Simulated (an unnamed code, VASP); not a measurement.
**Ca3Al2Si3O12 (glassy Ca3Al2Si3O12) in two plane-wave programs**

Aim: how closely do two programs agree when they are given the same cell, functional and k mesh? The cell is taken from a series of runs on this material, whose earlier steps may have relaxed, scaled, displaced or heated it; both programs get it as it stands.

Method: plane waves, with VASP 6.6.1 beside it; PBE, in the unnamed code.

**1. The starting structure**

The cell holds 160 atoms: 16 Al, 24 Ca, 96 O and 24 Si. Cell: a = 12.814 Å, b = 12.814 Å, c = 12.814 Å, α = 90.0°, β = 90.0°, γ = 90.0°. As first built, before any earlier steps moved the atoms or strained the cell (in the runner's words): 160 atoms (16 Al, 24 Ca, 96 O, 24 Si) placed at random at 2.84 g/cm^3, melted at 4500 K for 20 ps at fixed volume with the Morse and Coulomb pair potential with partial charges (Pedone, Malavasi, Menziani, Cormack and Segre, J. Phys. Chem. B 110, 11780 (2006)). Quenched from 4500 K to 300 K at 20 K/ps and fixed volume, held 5 ps.

**2. The unnamed code: single point, PBE**

The unnamed code runs on its default PAW (the set named soft_2) files.

With cell and atoms fixed, the geometry can't cause a difference; cores, projectors, grids and the points listed under the comparison can.

Input file input.yaml:

```yaml
crystal:
  lattice:
    - [12.8139, 0.0, 0.0]
    - [0.0, 12.8139, 0.0]
    - [0.0, 0.0, 12.8139]
  atoms:
    - { symbol: Al, position: [0.41438, 0.00022, 0.19347] }
    - { symbol: Al, position: [0.02224, 0.67724, 0.51031] }
    - { symbol: Al, position: [0.34917, 0.57489, 0.17254] }
    - { symbol: Al, position: [0.71186, 0.46326, 0.35312] }
    - { symbol: Al, position: [0.5235, 0.43529, 0.5153] }
    - { symbol: Al, position: [0.98157, 0.89109, 0.74414] }
    - { symbol: Al, position: [0.4806, 0.21302, 0.4533] }
    - { symbol: Al, position: [0.80705, 0.34761, 0.12215] }
    - { symbol: Al, position: [0.08985, 0.94842, 0.9058] }
    - { symbol: Al, position: [0.90609, 0.76462, 0.91339] }
    - { symbol: Al, position: [0.82964, 0.93529, 0.5146] }
    - { symbol: Al, position: [0.02938, 0.51103, 0.85705] }
    - { symbol: Al, position: [0.86832, 0.64909, 0.7001] }
    - { symbol: Al, position: [0.29699, 0.03962, 0.46725] }
    - { symbol: Al, position: [0.52618, 0.64993, 0.41082] }
    - { symbol: Al, position: [0.1728, 0.31109, 0.83147] }
    - { symbol: Ca, position: [0.25889, 0.78397, 0.33545] }
    - { symbol: Ca, position: [0.52298, 0.90219, 0.98253] }
    - { symbol: Ca, position: [0.82304, 0.21431, 0.47332] }
    - { symbol: Ca, position: [0.12361, 0.52293, 0.64376] }
    - { symbol: Ca, position: [0.32662, 0.28671, 0.2814] }
    - { symbol: Ca, position: [0.52518, 0.67168, 0.93974] }
    - { symbol: Ca, position: [0.7197, 0.81269, 0.19445] }
    - { symbol: Ca, position: [0.64851, 0.49389, 0.84991] }
    - { symbol: Ca, position: [0.53678, 0.43554, 0.22275] }
    - { symbol: Ca, position: [0.24646, 0.02632, 0.06027] }
    - { symbol: Ca, position: [0.01615, 0.42571, 0.08048] }
    - { symbol: Ca, position: [0.74601, 0.70432, 0.45254] }
    - { symbol: Ca, position: [0.22766, 0.25683, 0.52593] }
    - { symbol: Ca, position: [0.40045, 0.42041, 0.71311] }
[... 124 atom lines left out ...]
    - { symbol: Si, position: [0.81081, 0.97105, 0.05035] }
    - { symbol: Si, position: [0.40081, 0.83092, 0.54055] }
    - { symbol: Si, position: [0.58583, 0.16303, 0.24858] }
    - { symbol: Si, position: [0.59463, 0.27585, 0.02899] }
    - { symbol: Si, position: [0.88485, 0.33008, 0.82467] }
    - { symbol: Si, position: [0.88297, 0.08394, 0.84518] }
kpoints:
  mp_grid: { grid: [1, 1, 1] }
hamiltonian:
  xc: pbe
scf:
  occupations: { method: gaussian, width: 0.05 }
output:
  forces: true
```

The run is started by

```
$ dft run input.yaml --threads 4 --pin off --max-ram 8192MiB --backend cpu --events-out ev --progress --plain --runs-dir out
```

Numbers of over 12 decimals in the logs are rounded to 6 here.

What it wrote:

```text
Engine: dft, aarch64-unknown-linux-gnu
Pseudopotentials: kind: paw
Pseudopotential: Al, paw, valence charge 3, recommended cutoff 420 eV (normal), Al.paw
Pseudopotential: Ca, paw, valence charge 10, recommended cutoff 420 eV (normal), Ca.paw
Pseudopotential: O, paw, valence charge 6, recommended cutoff 420 eV (normal), O.paw
Pseudopotential: Si, paw, valence charge 4, recommended cutoff 420 eV (normal), Si.paw
Functional definition: PBE
  parameter kappa = 0.804
  parameter beta = 0.066725
  exchange = pbe_x(kappa = kappa, mu = beta*pi^2/3)
  correlation = pbe_c(beta = beta)
Crystal: 160 atoms, lattice volume = 2103.992 Å³
Basis set: ecut = 420 eV, 41155 PW (Γ), exchange–correlation on 180×180×180 points (8 copies of the dense FFT grid, shifted against one another)
Bands: 640, of which v1, the nominal top of the filled ones, is band 480 counted from 1 (479 counted from 0)
Symmetry: 1 space group operations
Space group: P1 (ITA 1), of the structure as read, at distance tolerance 1.3e-4 Å
k-points: 1
Non-local potential: Al, projectors of the file, l = 0: 2, l = 1: 2, l = 2: 1
Non-local potential: Ca, projectors of the file, l = 0: 3, l = 1: 2, l = 2: 2
Non-local potential: O, projectors of the file, l = 0: 2, l = 1: 2, l = 2: 1
Non-local potential: Si, projectors of the file, l = 0: 2, l = 1: 2, l = 2: 2
PAW form: soft (Blöchl's): semilocal exchange-correlation on the pseudo side does not see the compensation charge
PAW one-centre angular grid: Al, 110 points (default); XC on 64 Gauss nodes
PAW one-centre angular grid: Ca, 110 points (default); XC on 64 Gauss nodes
PAW one-centre angular grid: O, 110 points (default); XC on 64 Gauss nodes
PAW one-centre angular grid: Si, 110 points (default); XC on 64 Gauss nodes
Initial density: superposition of atomic densities (neutral atoms: chi_scale 0, normalization atom), corrected by the library's trained network
Initial wavefunctions: pseudopotential atomic-orbital guess
Functional: x = pbe(κ = 0.804, μ = 0.219515), c = pbe(β = 0.066725)
SCF iter   1: F=—  HF=-122147.886970 eV  |F-HF|=—  |Δ(HF+E_count)|=         —  Δρ=2.17e-3  dr2=1.24e-1  ethr=1.77e-3  ⟨swp⟩=7.0  Hψ=2993  notcnv=0  defer=123
preconditioner: auto → Resta (q_TF=auto, 2.394 Å⁻¹)  ε∞=3.5  [insulator: Δε(μ)=3.190 eV  Ē_g=15.555 eV  σ=0.050 eV  W_gap=1.00  n_scr=460 (ndim 8)  ℏωp=24.4 eV  f_vac=0.078  D(μ)=0.00/eV (n_scr^D=0)  ε∞_Penn≈3.5]
SCF iter   2: F=—  HF=-122147.889411 eV  |F-HF|=—  |Δ(HF+E_count)|=   2.44e-3  Δρ=1.17e-3  dr2=2.96e-2  ethr=1.29e-5  ⟨swp⟩=2.0  Hψ=1185  notcnv=0  defer=134
SCF iter   3: F=—  HF=-122147.893098 eV  |F-HF|=—  |Δ(HF+E_count)|=   3.69e-3  Δρ=5.05e-4  dr2=8.43e-3  ethr=3.08e-6  ⟨swp⟩=2.0  Hψ=778  notcnv=0  defer=50
automatic band count: iteration 3 solves 556 bands in place of 640: the levels show a gap, and the empty bands left out lie too high to hold charge; the band table lists the bands solved (type scf.n_extra_bands for more)
SCF iter   4: F=—  HF=-122147.894594 eV  |F-HF|=—  |Δ(HF+E_count)|=   1.50e-3  Δρ=1.60e-4  dr2=6.55e-4  ethr=8.78e-7  ⟨swp⟩=2.0  Hψ=775  notcnv=0  defer=50
SCF iter   5: F=—  HF=-122147.894713 eV  |F-HF|=—  |Δ(HF+E_count)|=   1.19e-4  Δρ=9.73e-5  dr2=1.93e-4  ethr=6.83e-8  ⟨swp⟩=2.0  Hψ=804  notcnv=0  defer=50
SCF iter   6: F=—  HF=-122147.894722 eV  |F-HF|=—  |Δ(HF+E_count)|=   8.95e-6  Δρ=4.33e-5  dr2=3.67e-5  ethr=2.01e-8  ⟨swp⟩=2.0  Hψ=803  notcnv=0  defer=50
SCF iter   7: F=—  HF=-122147.895909 eV  |F-HF|=—  |Δ(HF+E_count)|=   1.19e-3  Δρ=1.41e-5  dr2=4.37e-6  ethr=3.82e-9  ⟨swp⟩=2.0  Hψ=1033  notcnv=0  defer=72
SCF iter   8: F=—  HF=-122147.895912 eV  |F-HF|=—  |Δ(HF+E_count)|=   2.94e-6  Δρ=8.17e-6  dr2=1.44e-6  ethr=4.55e-10  ⟨swp⟩=2.0  Hψ=812  notcnv=0  defer=72
SCF iter   9: F=—  HF=-122147.895913 eV  |F-HF|=—  |Δ(HF+E_count)|=   8.40e-7  Δρ=2.19e-6  dr2=1.27e-7  ethr=1.50e-10  ⟨swp⟩=2.0  Hψ=937  notcnv=0  defer=72
SCF iter  10: F=-122147.895913 eV  HF=-122147.895913 eV  |F-HF|=4.99e-9  |Δ(HF+E_count)|=   1.24e-7  Δρ=1.47e-6  dr2=4.30e-8  ethr=1.04e-11  ⟨swp⟩=4.0  Hψ=1680  notcnv=0
SCF 1 converged in 10 iterations: F = -122147.895913 eV  dr2 = 4.30e-8
  greatest PAW one-centre occupation: 0.995 electrons in one spin orbital (limit 2), on the Ca atom at site 30 (counted from 0), in its partial waves of l = 0
SCF converged after 10 iterations
Free energy (F): -122147.895913 eV
Harris-Foulkes:  -122147.895913 eV  (|F-HF|=4.99e-9)
Internal energy: -122147.895913 eV  (E = F + TS)
E sigma→0 (E₀):  -122147.895913 eV
Fermi energy:    6.981312 eV
--- Per-component energies (eV) ---
  E_band       = -4997.144962
  E_kinetic    = 25305.151664
  E_local      = -61046.841197  (includes V_loc(G=0)·N_el)
  E_nonlocal   = 6887.463830
  E_hartree    = 21967.733660
  E_xc         = -12465.410486
  E_vxc        = -14899.711612  (∫ρ·V_xc dr)
  E_paw        = -55634.741505  (= ΣΔE_a)
  E_vpaw       = -5178.916023  (= ΣTr[D̂ρ^β])
  E_aug_tail   = 0.242649  (compensation charges beyond the density's cutoff)
  E_ewald      = -47161.494528
  E_smearing   = -0.000000  (= −TS)
  E_closure    = 0.000000  (closes the sum)
  Σ components = -122147.895913   (vs F -122147.895913, Δ=0.00e0)
--- Forces (eV/Å), atoms counted from 1 ---
  atom   1  Al    -0.05315331     0.07909932     0.32794762
  atom   2  Al    -1.17253867    -0.21317862     1.86244584
  atom   3  Al    -2.10842300    -1.82959371    -0.71985421
  atom   4  Al    -0.19067541     0.56040292    -1.60900982
  atom   5  Al     2.04136816     1.02101057    -0.79776853
  atom   6  Al    -0.05539364    -2.62324515    -1.65081998
  atom   7  Al     0.81230498     0.09959108    -0.47837166
  atom   8  Al    -3.00150293     0.84696689     1.25798621
  atom   9  Al     1.08581027    -1.57059170     1.51025739
  atom  10  Al     0.22080955     2.14773292    -0.29571587
  atom  11  Al    -1.57031199    -1.86096911     0.74650341
  atom  12  Al     0.79338020    -0.21694081    -0.33424488
  atom  13  Al     1.13933583    -0.29186687    -1.23086158
  atom  14  Al     0.94823002    -1.48503933    -0.45885206
  atom  15  Al     0.07588816    -1.37907649    -0.01866560
  atom  16  Al    -0.99211793     0.08165018    -0.45035211
  atom  17  Ca    -0.23967186    -0.01345383    -0.16805972
  atom  18  Ca     0.48942228     0.88648844     0.20219084
  atom  19  Ca     0.67481692    -1.02437140    -1.00172895
  atom  20  Ca     0.06908454    -0.04666110     0.50345494
  atom  21  Ca    -0.78729701    -0.26981477    -0.19248315
  atom  22  Ca    -0.72342819     0.09037669    -0.00760140
  atom  23  Ca     0.18174017     0.34699925    -0.52915276
  atom  24  Ca     0.57770672    -0.42364185     0.08391829
[...]
atom 153  Si     0.49370720     2.77304937     2.57719703
  atom 154  Si     1.89080518    -0.79588183     0.40713669
  atom 155  Si    -0.43149179    -0.14190527    -1.76371127
  atom 156  Si    -0.71575906     1.90412036     0.39980540
  atom 157  Si     1.62646348     2.00563097    -0.73112827
  atom 158  Si     0.28930743     2.01584255     1.19542708
  atom 159  Si    -1.83968767    -0.64241806    -1.19987917
  atom 160  Si    -2.86639895     1.54199921     1.37500188
  max |Σ_I F_I| component: 2.89e-5 eV/Å
```

It took 43 s on 4 threads of Arm Neoverse V1, shared host; peak memory 3.4 GiB.

**3. VASP: single point, PBE**

The same cell, functional, mesh and smearing now go to VASP, with its own data sets.

Lines of VASP's logs that name or quote its potential files are left out.

Input file INCAR:

```
SYSTEM = Ca3Al2Si3O12
PREC = Accurate
ENCUT = 520
EDIFF = 1E-06
NELM = 120
ISMEAR = 0
SIGMA = 0.05
LREAL = Auto
ALGO = Normal
GGA = PE
NBANDS = 592
LORBIT = 11
LWAVE = .FALSE.
LCHARG = .FALSE.
ISIF = 2
LASPH = .TRUE.
GGA_COMPAT = .FALSE.
EFERMI = MIDGAP
```

Input file POSCAR:

```
Ca3Al2Si3O12
1.0
   12.8139000000      0.0000000000      0.0000000000
    0.0000000000     12.8139000000      0.0000000000
    0.0000000000      0.0000000000     12.8139000000
Al Ca O Si
16 24 96 24
Direct
    0.4143800000      0.0002200000      0.1934700000
    0.0222400000      0.6772400000      0.5103100000
    0.3491700000      0.5748900000      0.1725400000
    0.7118600000      0.4632600000      0.3531200000
    0.5235000000      0.4352900000      0.5153000000
    0.9815700000      0.8910900000      0.7441400000
    0.4806000000      0.2130200000      0.4533000000
    0.8070500000      0.3476100000      0.1221500000
    0.0898500000      0.9484200000      0.9058000000
    0.9060900000      0.7646200000      0.9133900000
    0.8296400000      0.9352900000      0.5146000000
    0.0293800000      0.5110300000      0.8570500000
    0.8683200000      0.6490900000      0.7001000000
    0.2969900000      0.0396200000      0.4672500000
    0.5261800000      0.6499300000      0.4108200000
    0.1728000000      0.3110900000      0.8314700000
    0.2588900000      0.7839700000      0.3354500000
    0.5229800000      0.9021900000      0.9825300000
    0.8230400000      0.2143100000      0.4733200000
    0.1236100000      0.5229300000      0.6437600000
    0.3266200000      0.2867100000      0.2814000000
    0.5251800000      0.6716800000      0.9397400000
    0.7197000000      0.8126900000      0.1944500000
    0.6485100000      0.4938900000      0.8499100000
    0.5367800000      0.4355400000      0.2227500000
    0.2464600000      0.0263200000      0.0602700000
    0.0161500000      0.4257100000      0.0804800000
    0.7460100000      0.7043200000      0.4525400000
    0.2276600000      0.2568300000      0.5259300000
    0.4004500000      0.4204100000      0.7131100000
[... 124 atom lines left out ...]
    0.8108100000      0.9710500000      0.0503500000
    0.4008100000      0.8309200000      0.5405500000
    0.5858300000      0.1630300000      0.2485800000
    0.5946300000      0.2758500000      0.0289900000
    0.8848500000      0.3300800000      0.8246700000
    0.8829700000      0.0839400000      0.8451800000
```

Input file KPOINTS:

```
Automatic mesh
0
Gamma
1 1 1
0 0 0
```

PAW data sets: Al, Ca_sv, O and Si (PBE family, release 64).

The run is started by

```
$ export OMP_NUM_THREADS=3
$ mpirun -np 1 vasp_gam
```

What it wrote:

```text
[banner, memory and clock lines left out]
running    1 mpi-ranks, on    1 nodes
[...]
Offloading initialized ...    1 GPUs detected
[...]
LDA part: xc-table for (Slater+PW92), standard interpolation
 POSCAR, INCAR and KPOINTS ok, starting setup
[...]
entering main loop
       N       E                     dE             d eps       ncg     rms          rms(c)
DAV:   1     0.117541973654E+05    0.11754E+05   -0.56041E+05  1184   0.166E+03
DAV:   2    -0.177986430447E+02   -0.11772E+05   -0.11304E+05  1424   0.467E+02
DAV:   3    -0.127940861631E+04   -0.12616E+04   -0.12541E+04  1408   0.163E+02
DAV:   4    -0.133069919707E+04   -0.51291E+02   -0.51050E+02  1480   0.315E+01
[...]
DAV:  18    -0.116185010584E+04   -0.74564E-06   -0.13284E-04  1512   0.183E-02    0.109E-02
DAV:  19    -0.116185010569E+04    0.15010E-06   -0.16645E-05  1424   0.689E-03    0.539E-03
DAV:  20    -0.116185010556E+04    0.13445E-06   -0.44922E-06  1160   0.489E-03
   1 F= -.11618501E+04 E0= -.11618501E+04  d E =0.000000E+00
```

OUTCAR, selected parts (step 3):

```text
  Total       77.1106739     65.9336890     57.1151418     14.1636202     -4.8043398     -6.6346270
  in kB       58.7193298     50.2081207     43.4928483     10.7855144     -3.6584768     -5.0522299
  external PRESSURE =      50.8067663 kB  Pullay stress =       0.0000000 kB

 POSITION                                       TOTAL-FORCE (eV/Angst)
 -----------------------------------------------------------------------------------
[...]
10.25253      8.25971      2.12762        -1.405464      1.160658     -2.217264
      7.43719      0.54741      8.48216         0.376960      0.313302      0.761221
      4.67848      1.92567      5.60723        -0.372778      1.507806     -0.484983
     11.22562      9.57724      4.03753        -2.293151     -2.010493     -0.701020
      0.35879     11.14284      3.14248        -0.566040      0.455258     -0.442685
      4.60647      5.83583      2.96757         0.362944     -1.138172      0.500831
      0.35623      4.94565      4.56008         1.690175     -1.497230     -3.938027
     10.99420      9.75330      9.92642        -0.436134      1.624508      1.480818
      7.02496      2.83584     11.94140        -0.853133     -1.520594     -3.397790
     11.54942      8.80315      7.31110        -1.276227      0.098804     -0.038381
      5.51907     11.10068      2.95348        -1.870425      2.883327      0.784177
      7.57596      8.40912      9.71435        -0.910723      0.339571      2.125255
      8.69936      2.82341      7.69705         0.725001      1.547226      1.609922
[...]
-----------------------------------------------------------------------------------
    total drift:                               -0.009771      0.001652     -0.021277

  FREE ENERGIE OF THE ION-ELECTRON SYSTEM (eV)
  ---------------------------------------------------
  free  energy   TOTEN  =     -1161.8501055552 eV

  energy  without entropy=    -1161.8501055552  energy(sigma->0) =    -1161.85010556

[... 3 further parts left out ...]
[key lines of the parts left out:]
E-fermi :   4.4075
```

The run ends at a pressure of 5.08 GPa, with forces up to 5.9 eV/Å.

**4. Side by side**

Known differences besides the potentials themselves: the cutoff is 420 eV in the unnamed code and 520 eV in VASP (PREC = Accurate, projectors in real space). Total energies have different zeros and are not compared.

Compared:

| quantity | unnamed code | VASP | difference |
| --- | --- | --- | --- |
| gap on the k mesh (eV) | 3.059 | 3.059 | 0.000 |

Forces on 9 of the 160 atoms, those with the largest forces and the largest differences (eV/Å; atoms numbered as in POSCAR):

| atom | unnamed code x, y, z | VASP x, y, z |
| --- | --- | --- |
| O43 | 4.490, -0.527, 0.745 | 4.529, -0.520, 0.740 |
| O79 | 1.680, -1.482, -3.894 | 1.690, -1.497, -3.938 |
| O84 | -0.880, 0.286, 2.052 | -0.911, 0.340, 2.125 |
| O120 | 5.138, -1.991, -1.565 | 5.225, -2.019, -1.588 |
| O123 | 5.389, 0.482, 2.229 | 5.477, 0.482, 2.255 |
| O124 | 2.263, -4.059, 0.286 | 2.298, -4.119, 0.309 |
| O133 | -2.877, -0.951, -0.378 | -2.975, -0.944, -0.366 |
| Si139 | -2.934, 2.987, -0.026 | -2.953, 3.031, -0.026 |
| Si141 | -3.503, -0.715, -3.233 | -3.593, -0.723, -3.223 |

The forces differ by 27 meV/Å r.m.s., which is 2.0 % of the r.m.s. force of 1.316 eV/Å (both taken over all components). A gap on the mesh is an upper bound, since the band edges may lie between its points.

**5. What came out**

```yaml
r_m_s_force_difference_single_point_pbe: 2.0 % of the r.m.s. force
```

**Reading.** The r.m.s. force difference is 2.0 % of the r.m.s. force (single point, PBE), within the 3 % picked in this series as the mark of a large difference. How closely two codes agree says nothing of how well the functional describes the real material.

[Lines on the potential files, build, host, timing and source positions are cut from VASP's logs without a mark.]

[Logs are printed without paths, hosts, clocks, repeated set-up lines and the standing remarks that a program may print on its own settings, such as how far it seeks lower states.]

[Hosts, paths, dates, database ids (printed as entryN), source tags and the programs' standing remarks are cut or masked in the printed files.]

[VASP runs that did not converge can be left out without a line of their own.]
